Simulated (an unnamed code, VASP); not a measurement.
# Ga2O3 (partly crystallised Ga2O3): VASP beside the unnamed code

Aim: how closely do two programs agree when they are given the same cell, functional and k mesh? Of the first pair: The cell is taken from a series of runs on this material, whose earlier steps may have relaxed, scaled, displaced or heated it; both programs get it as it stands.

Method: plane waves, with VASP 6.6.1 beside it; PBE, in the unnamed code.

## 1. Starting point

The cell holds 95 atoms: 38 Ga and 57 O. Cell: a = 10.264 Å, b = 10.264 Å, c = 10.264 Å, α = 90.0°, β = 90.0°, γ = 90.0°. As first built, before any earlier steps moved the atoms or strained the cell (in the runner's words): 95 atoms (38 Fe, 57 O) placed at random at 4.7 g/cm^3, melted at 5000 K for 10 ps at fixed volume with the Morse and Coulomb pair potential with partial charges (Pedone, Malavasi, Menziani, Cormack and Segre, J. Phys. Chem. B 110, 11780 (2006)). Quenched from 5000 K to 300 K at 50 K/ps and fixed volume, held 5 ps, then minimised at fixed cell. Then Fe was replaced by Ga and the cell scaled by 1.003 (the potential has no terms for the new elements, so the cell is a start for a DFT relaxation).

## 2. VASP: single point, PBE, pair 1

With cell and atoms fixed, the geometry can't cause a difference; cores, projectors, grids and the points listed under the comparison can.

Lines of VASP's logs that name or quote its potential files are left out.

INCAR

```
SYSTEM = Ga2O3
PREC = Accurate
ENCUT = 600
EDIFF = 1E-06
NELM = 120
ISMEAR = 0
SIGMA = 0.01
LREAL = Auto
ALGO = Normal
GGA = PE
NBANDS = 488
LORBIT = 11
LWAVE = .FALSE.
LCHARG = .FALSE.
ISIF = 2
LASPH = .TRUE.
GGA_COMPAT = .FALSE.
EFERMI = MIDGAP
NCORE = 2
```

POSCAR

```
Ga2O3
1.0
   10.2635000000      0.0000000000      0.0000000000
    0.0000000000     10.2635000000      0.0000000000
    0.0000000000      0.0000000000     10.2635000000
Ga O
38 57
Direct
    0.3038400000      0.3980000000      0.8667400000
    0.5338600000      0.7896900000      0.1342700000
    0.9266500000      0.9745100000      0.8023300000
    0.9691200000      0.2493000000      0.7688600000
    0.8141900000      0.9176600000      0.1205000000
    0.0649900000      0.4731500000      0.0299400000
    0.4483900000      0.3780700000      0.3794800000
    0.8692800000      0.3521300000      0.3570200000
    0.1247500000      0.5596100000      0.3699400000
    0.7344600000      0.4489000000      0.6311000000
    0.0530500000      0.7480900000      0.0905400000
    0.1893700000      0.0581100000      0.7214000000
    0.1764600000      0.3094100000      0.4997800000
    0.2710700000      0.8398300000      0.3170000000
    0.3328100000      0.6030200000      0.6088200000
    0.4860200000      0.1907800000      0.6778000000
    0.3768000000      0.1089100000      0.4171200000
    0.6981100000      0.4607600000      0.1587800000
    0.1429500000      0.0207500000      0.0324500000
    0.3137800000      0.6037700000      0.1079800000
    0.6761900000      0.3036900000      0.9042500000
    0.2254900000      0.2902100000      0.1860100000
    0.7793900000      0.1490800000      0.5371000000
    0.0498200000      0.5127900000      0.7045300000
    0.8991500000      0.2021700000      0.0749000000
    0.8424000000      0.7030400000      0.3532000000
    0.7252900000      0.7535300000      0.6219100000
    0.8801600000      0.7058100000      0.8621300000
    0.5582800000      0.6016700000      0.8743900000
    0.0828600000      0.7947500000      0.5494200000
[... 59 atom lines left out ...]
    0.9151500000      0.7998800000      0.2130000000
    0.6140500000      0.0764100000      0.5208800000
    0.7115200000      0.6081100000      0.7633100000
    0.2859600000      0.4255400000      0.0521300000
    0.7402800000      0.3274300000      0.4883800000
    0.2706400000      0.1475000000      0.0782600000
```

KPOINTS

```
Automatic mesh
0
Gamma
1 1 1
0 0 0
```

Potentials, in the order of the species: Ga_d and O (PBE family, release 64).

Started as:

```
$ mpirun -np 8 vasp_gam
```

Numbers of over 12 decimals in the logs are rounded to 6 here.

The program printed:

```text
[banner, memory and clock lines left out]
running    8 mpi-ranks, on    1 nodes
[...]
LDA part: xc-table for (Slater+PW92), standard interpolation
 POSCAR, INCAR and KPOINTS ok, starting setup
[...]
entering main loop
       N       E                     dE             d eps       ncg     rms          rms(c)
DAV:   1     0.258673936154E+05    0.25867E+05   -0.31884E+05   992   0.390E+03
DAV:   2     0.622813544030E+04   -0.19639E+05   -0.18639E+05   976   0.115E+03
DAV:   3     0.390224477439E+03   -0.58379E+04   -0.54876E+04  1208   0.415E+02
DAV:   4    -0.530069717742E+03   -0.92029E+03   -0.89304E+03  1048   0.166E+02
[...]
DAV:  20    -0.555287814538E+03    0.26634E-06   -0.11006E-05  1128   0.215E-02    0.366E-03
DAV:  21    -0.555287816316E+03   -0.17784E-05   -0.21853E-05   944   0.162E-02    0.286E-03
DAV:  22    -0.555287816294E+03    0.21857E-07   -0.12761E-06   608   0.528E-03
   1 F= -.55528782E+03 E0= -.55528782E+03  d E =0.000000E+00
```

Parts of OUTCAR (step 2):

```text
  FREE ENERGIE OF THE ION-ELECTRON SYSTEM (eV)
  ---------------------------------------------------
  free  energy   TOTEN  =      -555.2878162941 eV

  energy  without entropy=     -555.2878162941  energy(sigma->0) =     -555.28781629

[... 2 further parts left out ...]
[key lines of the parts left out:]
E-fermi :   4.0018
```

The run ends at a pressure of -2.61 GPa, with forces up to 0.087 eV/Å.

## 3. The unnamed code: single point, PBE, pair 1

The unnamed code runs on its default PAW (the set named soft_2) files.

The same cell, functional and mesh now go to the unnamed code, which takes its cutoff from its data sets.

input.yaml

```yaml
crystal:
  lattice:
    - [10.2635, 0.0, 0.0]
    - [0.0, 10.2635, 0.0]
    - [0.0, 0.0, 10.2635]
  atoms:
    - { symbol: Ga, position: [0.30384, 0.398, 0.86674] }
    - { symbol: Ga, position: [0.53386, 0.78969, 0.13427] }
    - { symbol: Ga, position: [0.92665, 0.97451, 0.80233] }
    - { symbol: Ga, position: [0.96912, 0.2493, 0.76886] }
    - { symbol: Ga, position: [0.81419, 0.91766, 0.1205] }
    - { symbol: Ga, position: [0.06499, 0.47315, 0.02994] }
    - { symbol: Ga, position: [0.44839, 0.37807, 0.37948] }
    - { symbol: Ga, position: [0.86928, 0.35213, 0.35702] }
    - { symbol: Ga, position: [0.12475, 0.55961, 0.36994] }
    - { symbol: Ga, position: [0.73446, 0.4489, 0.6311] }
    - { symbol: Ga, position: [0.05305, 0.74809, 0.09054] }
    - { symbol: Ga, position: [0.18937, 0.05811, 0.7214] }
    - { symbol: Ga, position: [0.17646, 0.30941, 0.49978] }
    - { symbol: Ga, position: [0.27107, 0.83983, 0.317] }
    - { symbol: Ga, position: [0.33281, 0.60302, 0.60882] }
    - { symbol: Ga, position: [0.48602, 0.19078, 0.6778] }
    - { symbol: Ga, position: [0.3768, 0.10891, 0.41712] }
    - { symbol: Ga, position: [0.69811, 0.46076, 0.15878] }
    - { symbol: Ga, position: [0.14295, 0.02075, 0.03245] }
    - { symbol: Ga, position: [0.31378, 0.60377, 0.10798] }
    - { symbol: Ga, position: [0.67619, 0.30369, 0.90425] }
    - { symbol: Ga, position: [0.22549, 0.29021, 0.18601] }
    - { symbol: Ga, position: [0.77939, 0.14908, 0.5371] }
    - { symbol: Ga, position: [0.04982, 0.51279, 0.70453] }
    - { symbol: Ga, position: [0.89915, 0.20217, 0.0749] }
    - { symbol: Ga, position: [0.8424, 0.70304, 0.3532] }
    - { symbol: Ga, position: [0.72529, 0.75353, 0.62191] }
    - { symbol: Ga, position: [0.88016, 0.70581, 0.86213] }
    - { symbol: Ga, position: [0.55828, 0.60167, 0.87439] }
    - { symbol: Ga, position: [0.08286, 0.79475, 0.54942] }
[... 59 atom lines left out ...]
    - { symbol: O, position: [0.91515, 0.79988, 0.213] }
    - { symbol: O, position: [0.61405, 0.07641, 0.52088] }
    - { symbol: O, position: [0.71152, 0.60811, 0.76331] }
    - { symbol: O, position: [0.28596, 0.42554, 0.05213] }
    - { symbol: O, position: [0.74028, 0.32743, 0.48838] }
    - { symbol: O, position: [0.27064, 0.1475, 0.07826] }
kpoints:
  mp_grid: { grid: [1, 1, 1] }
hamiltonian:
  xc: pbe
scf:
  occupations: { method: fixed }
output:
  forces: true
  stress: true
  populations: true
  dos:
    method: { smearing: { sigma: 0.1 } }
    de: 0.1
    projected: { site_lists: { Ga: [Ga], O: [O] } }
  eigenvalues: true
  write_density: true
  write_potential: true
  volumetric_format: npy
```

Started as:

```
$ dft run input.yaml --threads 4 --pin off --max-ram 8192MiB --backend cpu --events-out ev --progress --plain --runs-dir out
```

The program printed:

```text
Engine: dft, aarch64-unknown-linux-gnu
Pseudopotentials: kind: paw
Pseudopotential: Ga, paw, valence charge 13, recommended cutoff 420 eV (normal), Ga.paw
Pseudopotential: O, paw, valence charge 6, recommended cutoff 420 eV (normal), O.paw
Functional definition: PBE
  parameter kappa = 0.804
  parameter beta = 0.066725
  exchange = pbe_x(kappa = kappa, mu = beta*pi^2/3)
  correlation = pbe_c(beta = beta)
Crystal: 95 atoms, lattice volume = 1081.151 Å³
Basis set: ecut = 420 eV, 21247 PW (Γ), exchange–correlation on 144×144×144 points (8 copies of the dense FFT grid, shifted against one another)
Bands: 513, of which v1, the nominal top of the filled ones, is band 418 counted from 1 (417 counted from 0)
Symmetry: 1 space group operations
Space group: P1 (ITA 1), of the structure as read, at distance tolerance 1.0e-4 Å
k-points: 1
Non-local potential: Ga, projectors of the file, l = 0: 2, l = 1: 2, l = 2: 3, l = 3: 1
Non-local potential: O, projectors of the file, l = 0: 2, l = 1: 2, l = 2: 1
PAW form: soft (Blöchl's): semilocal exchange-correlation on the pseudo side does not see the compensation charge
PAW one-centre angular grid: Ga, 590 points (default); XC on 64 Gauss nodes
PAW one-centre angular grid: O, 110 points (default); XC on 64 Gauss nodes
Initial density: superposition of atomic densities (neutral atoms: chi_scale 0, normalization atom), corrected by the library's trained network
Initial wavefunctions: pseudopotential atomic-orbital guess
Functional: x = pbe(κ = 0.804, μ = 0.219515), c = pbe(β = 0.066725)
SCF iter   1: F=—  HF=-176119.254475 eV  |F-HF|=—  |Δ(HF+E_count)|=         —  Δρ=2.33e-3  dr2=7.10e-2  ethr=1.77e-3  ⟨swp⟩=5.0  Hψ=1507  notcnv=0  defer=90
preconditioner: auto → Resta (q_TF=auto, 2.614 Å⁻¹)  ε∞=4.7  [insulator: Δε(μ)=1.506 eV  Ē_g=17.059 eV  n_scr=340 (ndim 8)  ℏωp=32.7 eV  f_vac=0.058  ε∞_Penn≈4.7]
SCF iter   2: F=—  HF=-176119.252828 eV  |F-HF|=—  |Δ(HF+E_count)|=   1.65e-3  Δρ=1.25e-3  dr2=1.51e-2  ethr=8.50e-6  ⟨swp⟩=2.0  Hψ=1010  notcnv=0  defer=93
SCF iter   3: F=—  HF=-176119.254057 eV  |F-HF|=—  |Δ(HF+E_count)|=   1.23e-3  Δρ=5.10e-4  dr2=4.68e-3  ethr=1.81e-6  ⟨swp⟩=2.0  Hψ=797  notcnv=0  defer=93
SCF iter   4: F=—  HF=-176119.253937 eV  |F-HF|=—  |Δ(HF+E_count)|=   1.20e-4  Δρ=1.72e-4  dr2=3.02e-4  ethr=5.60e-7  ⟨swp⟩=2.0  Hψ=797  notcnv=0  defer=93
SCF iter   5: F=—  HF=-176119.253958 eV  |F-HF|=—  |Δ(HF+E_count)|=   2.07e-5  Δρ=1.09e-4  dr2=1.10e-4  ethr=3.61e-8  ⟨swp⟩=2.0  Hψ=835  notcnv=0  defer=88
SCF iter   6: F=—  HF=-176119.253977 eV  |F-HF|=—  |Δ(HF+E_count)|=   1.88e-5  Δρ=2.51e-5  dr2=6.74e-6  ethr=1.31e-8  ⟨swp⟩=2.0  Hψ=828  notcnv=0  defer=88
SCF iter   7: F=—  HF=-176119.255785 eV  |F-HF|=—  |Δ(HF+E_count)|=   1.81e-3  Δρ=1.76e-5  dr2=2.86e-6  ethr=8.06e-10  ⟨swp⟩=2.0  Hψ=843  notcnv=0  defer=88
SCF iter   8: F=—  HF=-176119.255785 eV  |F-HF|=—  |Δ(HF+E_count)|=   3.27e-7  Δρ=4.69e-6  dr2=2.44e-7  ethr=3.42e-10  ⟨swp⟩=2.0  Hψ=835  notcnv=0  defer=88
SCF iter   9: F=-176119.255785 eV  HF=-176119.255785 eV  |F-HF|=2.77e-8  |Δ(HF+E_count)|=   2.20e-7  Δρ=2.61e-6  dr2=6.51e-8  ethr=1.20e-11  ⟨swp⟩=16.0  Hψ=4054  notcnv=0
SCF 1 converged in 9 iterations: F = -176119.255785 eV  dr2 = 6.51e-8
  greatest PAW one-centre occupation: 0.998 electrons in one spin orbital (limit 2), on the Ga atom at site 2 (counted from 0), in its partial waves of l = 2
SCF converged after 9 iterations
Free energy (F): -176119.255785 eV
Harris-Foulkes:  -176119.255785 eV  (|F-HF|=2.77e-8)
Internal energy: -176119.255785 eV  (E = F + TS)
E sigma→0 (E₀):  -176119.255785 eV
Fermi energy:    7.229157 eV
--- Per-component energies (eV) ---
  E_band       = -1822.925540
  E_kinetic    = 14350.084028
  E_local      = -91712.929628  (includes V_loc(G=0)·N_el)
  E_nonlocal   = 19184.051061
  E_hartree    = 41045.009078
  E_xc         = -6739.187539
  E_vxc        = -7466.901652  (∫ρ·V_xc dr)
  E_paw        = -84942.733661  (= ΣΔE_a)
  E_vpaw       = -18267.390286  (= ΣTr[D̂ρ^β])
  E_aug_tail   = 0.135707  (compensation charges beyond the density's cutoff)
  E_ewald      = -67303.684829
  E_smearing   = -0.000000  (= −TS)
  E_closure    = -0.000000  (closes the sum)
  Σ components = -176119.255785   (vs F -176119.255785, Δ=0.00e0)
--- Forces (eV/Å), atoms counted from 1 ---
  atom   1  Ga    -0.00663622     0.00946043     0.00962878
  atom   2  Ga     0.00610315    -0.00827614    -0.02041341
  atom   3  Ga    -0.03202349    -0.02412443    -0.00306507
  atom   4  Ga     0.00196522     0.00028626     0.00356487
  atom   5  Ga    -0.00967148    -0.02194898    -0.00581728
  atom   6  Ga     0.00660054     0.00354375    -0.00894550
  atom   7  Ga    -0.00858484     0.00954586    -0.00131085
  atom   8  Ga     0.00051482    -0.00230280     0.01287062
  atom   9  Ga    -0.00844338     0.00137612     0.00990751
[...]
atom  70  O     -0.00297889    -0.01395663    -0.00346891
  atom  71  O      0.00863328     0.01729200    -0.00657596
  atom  72  O     -0.01192038    -0.00609973    -0.01370425
  atom  73  O     -0.00733304     0.01520226     0.01159038
  atom  74  O     -0.00094303    -0.00400604    -0.00518060
  atom  75  O      0.01790626     0.00160515    -0.00367639
  atom  76  O      0.00402037     0.00564819     0.01207020
  atom  77  O     -0.00554481     0.00080443    -0.00769619
  atom  78  O      0.00182015     0.00193054    -0.00528405
  atom  79  O      0.01253988     0.00930955     0.00175980
  atom  80  O     -0.01145588     0.01274828    -0.01489756
  atom  81  O      0.00409991     0.01206975     0.00539037
  atom  82  O     -0.00513663    -0.00006317     0.00260991
  atom  83  O      0.00402121     0.02376804    -0.01831453
  atom  84  O      0.00862094     0.00667556     0.00446575
[...]
atom  88  O     -0.00085071    -0.00754743    -0.00244504
  atom  89  O      0.00446526    -0.00226846     0.00566316
  atom  90  O     -0.01004882    -0.00533731    -0.01822952
  atom  91  O      0.00453284    -0.01048168    -0.00841135
  atom  92  O      0.00144939    -0.03395058     0.01585390
  atom  93  O     -0.00792458     0.00993232     0.00760457
  atom  94  O      0.00351894    -0.00189431    -0.01611124
  atom  95  O     -0.00734896     0.01112525     0.00616976
  max |Σ_I F_I| component: 1.90e-5 eV/Å
--- Stress (GPa, compression-positive) ---
       -3.103211       0.569242      -0.689867
        0.569242      -1.304185      -0.213457
       -0.689867      -0.213457      -4.630303
  P = ⅓ Tr σ = -3.0126 GPa (-30.126 kbar)
--- Band table (eV) ---
  k-point 0: bands = [... 414 lower, 7.0028, 7.0724, 7.1329, 7.2292, 8.7366, 11.2568, 11.2858, 11.3931, ... 91 higher]
--- Löwdin populations: 95 sites ---
  site symbol       q [e]
     0     Ga     11.9372
     1     Ga     11.9776
     2     Ga     11.9772
     3     Ga     11.9719
     4     Ga     11.9967
     5     Ga     11.9553
     6     Ga     11.9626
     7     Ga     11.9592
     8     Ga     11.9786
     9     Ga     11.9588
    10     Ga     11.9869
    11     Ga     11.9732
    12     Ga     11.9765
    13     Ga     11.9713
    14     Ga     11.9714
    15     Ga     11.9750
    16     Ga     11.9801
    17     Ga     11.9344
    18     Ga     11.9814
    19     Ga     11.9723
    20     Ga     11.9511
    21     Ga     11.9686
    22     Ga     11.9492
    23     Ga     11.9626
[...]
87      O      6.6131
    88      O      6.6298
    89      O      6.6386
    90      O      6.6672
    91      O      6.6148
    92      O      6.6345
    93      O      6.6532
    94      O      6.6469
  spilling = 0.003135 (of n_electrons = 836.000000)
```

The job ended after 29 s (4 threads of Arm Neoverse V1, shared host; peak memory 1.7 GiB).

In the SCF lines HF is the Harris–Foulkes energy and dr2 the Hartree energy of the density residual, in eV; the loop may stop once dr2 is under the threshold and the program's other checks hold. Hψ counts applications of the Hamiltonian.

## 4. Comparison

Known differences besides the potentials themselves: fixed occupations in the unnamed code, narrow Gaussian smearing in VASP; the cutoff is 420 eV in the unnamed code and 600 eV in VASP (PREC = Accurate, projectors in real space). Total energies have different zeros and are not compared.

Both answers:

| quantity | unnamed code | VASP | difference |
| --- | --- | --- | --- |
| pressure (GPa) | -3.01 | -2.61 | -0.40 |
| gap on the k mesh (eV) | 1.507 | 1.488 | +0.019 |

Forces on 8 of the 95 atoms, those with the largest forces and the largest differences (eV/Å; atoms numbered as in POSCAR):

| atom | unnamed code x, y, z | VASP x, y, z |
| --- | --- | --- |
| Ga3 | -0.032, -0.024, -0.003 | -0.052, -0.023, -0.003 |
| Ga30 | -0.015, -0.003, 0.030 | -0.034, -0.009, 0.080 |
| O45 | -0.002, -0.002, -0.015 | 0.036, 0.042, -0.011 |
| O59 | -0.006, 0.031, 0.014 | 0.005, 0.076, -0.017 |
| O63 | -0.002, -0.002, 0.008 | 0.026, -0.063, -0.010 |
| O71 | 0.009, 0.017, -0.007 | 0.026, 0.040, 0.030 |
| O80 | -0.011, 0.013, -0.015 | -0.048, 0.025, -0.018 |
| O91 | 0.005, -0.010, -0.008 | -0.048, 0.011, 0.019 |

The forces differ by 18 meV/Å r.m.s., which is 85.9 % of the r.m.s. force of 0.021 eV/Å (both taken over all components). A gap on the mesh is an upper bound, since the band edges may lie between its points.

## 5. The unnamed code: relaxation, PBE

The two programs are compared at the cell with which this relaxation starts, whose forces are those of its first step.

The structure compared here is the start of the unnamed-code relaxation; VASP solves that cell, so the two are compared at the walk's first step.

input.yaml

```yaml
crystal:
  lattice:
    - [10.2635, 0.0, 0.0]
    - [0.0, 10.2635, 0.0]
    - [0.0, 0.0, 10.2635]
  atoms:
    - { symbol: Ga, position: [0.28034, 0.39565, 0.84853] }
    - { symbol: Ga, position: [0.53768, 0.79851, 0.14318] }
    - { symbol: Ga, position: [0.91777, 0.98331, 0.80888] }
    - { symbol: Ga, position: [0.96598, 0.26929, 0.76343] }
    - { symbol: Ga, position: [0.83125, 0.9205, 0.1306] }
    - { symbol: Ga, position: [0.07416, 0.48434, 0.01661] }
    - { symbol: Ga, position: [0.50064, 0.36792, 0.38835] }
    - { symbol: Ga, position: [0.87442, 0.35031, 0.35787] }
    - { symbol: Ga, position: [0.14674, 0.55275, 0.38263] }
    - { symbol: Ga, position: [0.69227, 0.46038, 0.61247] }
    - { symbol: Ga, position: [0.05824, 0.734, 0.10068] }
    - { symbol: Ga, position: [0.19362, 0.07124, 0.73459] }
    - { symbol: Ga, position: [0.19601, 0.30612, 0.50345] }
    - { symbol: Ga, position: [0.28167, 0.82446, 0.31226] }
    - { symbol: Ga, position: [0.35173, 0.59753, 0.61211] }
    - { symbol: Ga, position: [0.48056, 0.18516, 0.67072] }
    - { symbol: Ga, position: [0.38303, 0.10117, 0.41289] }
    - { symbol: Ga, position: [0.73336, 0.4869, 0.14448] }
    - { symbol: Ga, position: [0.1367, 0.00583, 0.03263] }
    - { symbol: Ga, position: [0.35775, 0.55202, 0.16115] }
    - { symbol: Ga, position: [0.66696, 0.31904, 0.89717] }
    - { symbol: Ga, position: [0.22974, 0.28407, 0.18986] }
    - { symbol: Ga, position: [0.76254, 0.16211, 0.54395] }
    - { symbol: Ga, position: [0.01957, 0.52697, 0.65479] }
    - { symbol: Ga, position: [0.91288, 0.20468, 0.05709] }
    - { symbol: Ga, position: [0.85538, 0.69754, 0.36887] }
    - { symbol: Ga, position: [0.7598, 0.74745, 0.63494] }
    - { symbol: Ga, position: [0.84554, 0.70402, 0.89631] }
    - { symbol: Ga, position: [0.54688, 0.61402, 0.88023] }
    - { symbol: Ga, position: [0.12361, 0.80678, 0.57033] }
[... 59 atom lines left out ...]
    - { symbol: O, position: [0.93144, 0.79665, 0.22875] }
    - { symbol: O, position: [0.59325, 0.07798, 0.52321] }
    - { symbol: O, position: [0.68738, 0.60351, 0.75465] }
    - { symbol: O, position: [0.28479, 0.41891, 0.04142] }
    - { symbol: O, position: [0.69393, 0.3306, 0.45876] }
    - { symbol: O, position: [0.26573, 0.13863, 0.07912] }
kpoints:
  mp_grid: { grid: [1, 1, 1] }
hamiltonian:
  xc: pbe
scf:
  occupations: { method: fixed }
output:
  forces: true
relax:
  f_tol: 0.05
  max_steps: 120
```

The program printed:

```text
[...]
Crystal: 95 atoms, lattice volume = 1081.151 Å³
Basis set: ecut = 420 eV, 21247 PW (Γ), exchange–correlation on 144×144×144 points (8 copies of the dense FFT grid, shifted against one another)
Bands: 513, of which v1, the nominal top of the filled ones, is band 418 counted from 1 (417 counted from 0)
Symmetry: 1 space group operations
[...]
k-points: 1
[...]
- { symbol: O, position: [0.633581, 0.756060, 0.296844] }
    - { symbol: O, position: [0.556400, 0.805473, 0.556976] }
    - { symbol: O, position: [0.860093, 0.292481, 0.921865] }
    - { symbol: O, position: [0.559459, 0.482377, 0.276082] }
    - { symbol: O, position: [0.657015, 0.468218, 0.983507] }
    - { symbol: O, position: [0.797358, 0.848476, 0.475893] }
    - { symbol: O, position: [0.852509, 0.119862, 0.701699] }
[...]
- { symbol: O, position: [0.711525, 0.608114, 0.763308] }
    - { symbol: O, position: [0.285964, 0.425542, 0.052129] }
    - { symbol: O, position: [0.740283, 0.327427, 0.488376] }
    - { symbol: O, position: [0.270640, 0.147495, 0.078263] }
```

Elapsed: 4.9 min, on 4 threads of Arm Neoverse V1, shared host; peak memory 1.7 GiB.

(Continued in part 2 of 2.)

[Lines on the potential files, build, host, timing and source positions are cut from VASP's logs without a mark.]

[Logs are printed without paths, hosts, clocks, repeated set-up lines and the standing remarks that a program may print on its own settings, such as how far it seeks lower states.]

[Hosts, paths, dates, database ids (printed as entryN), source tags and the programs' standing remarks are cut or masked in the printed files.]

[VASP runs that did not converge can be left out without a line of their own.]
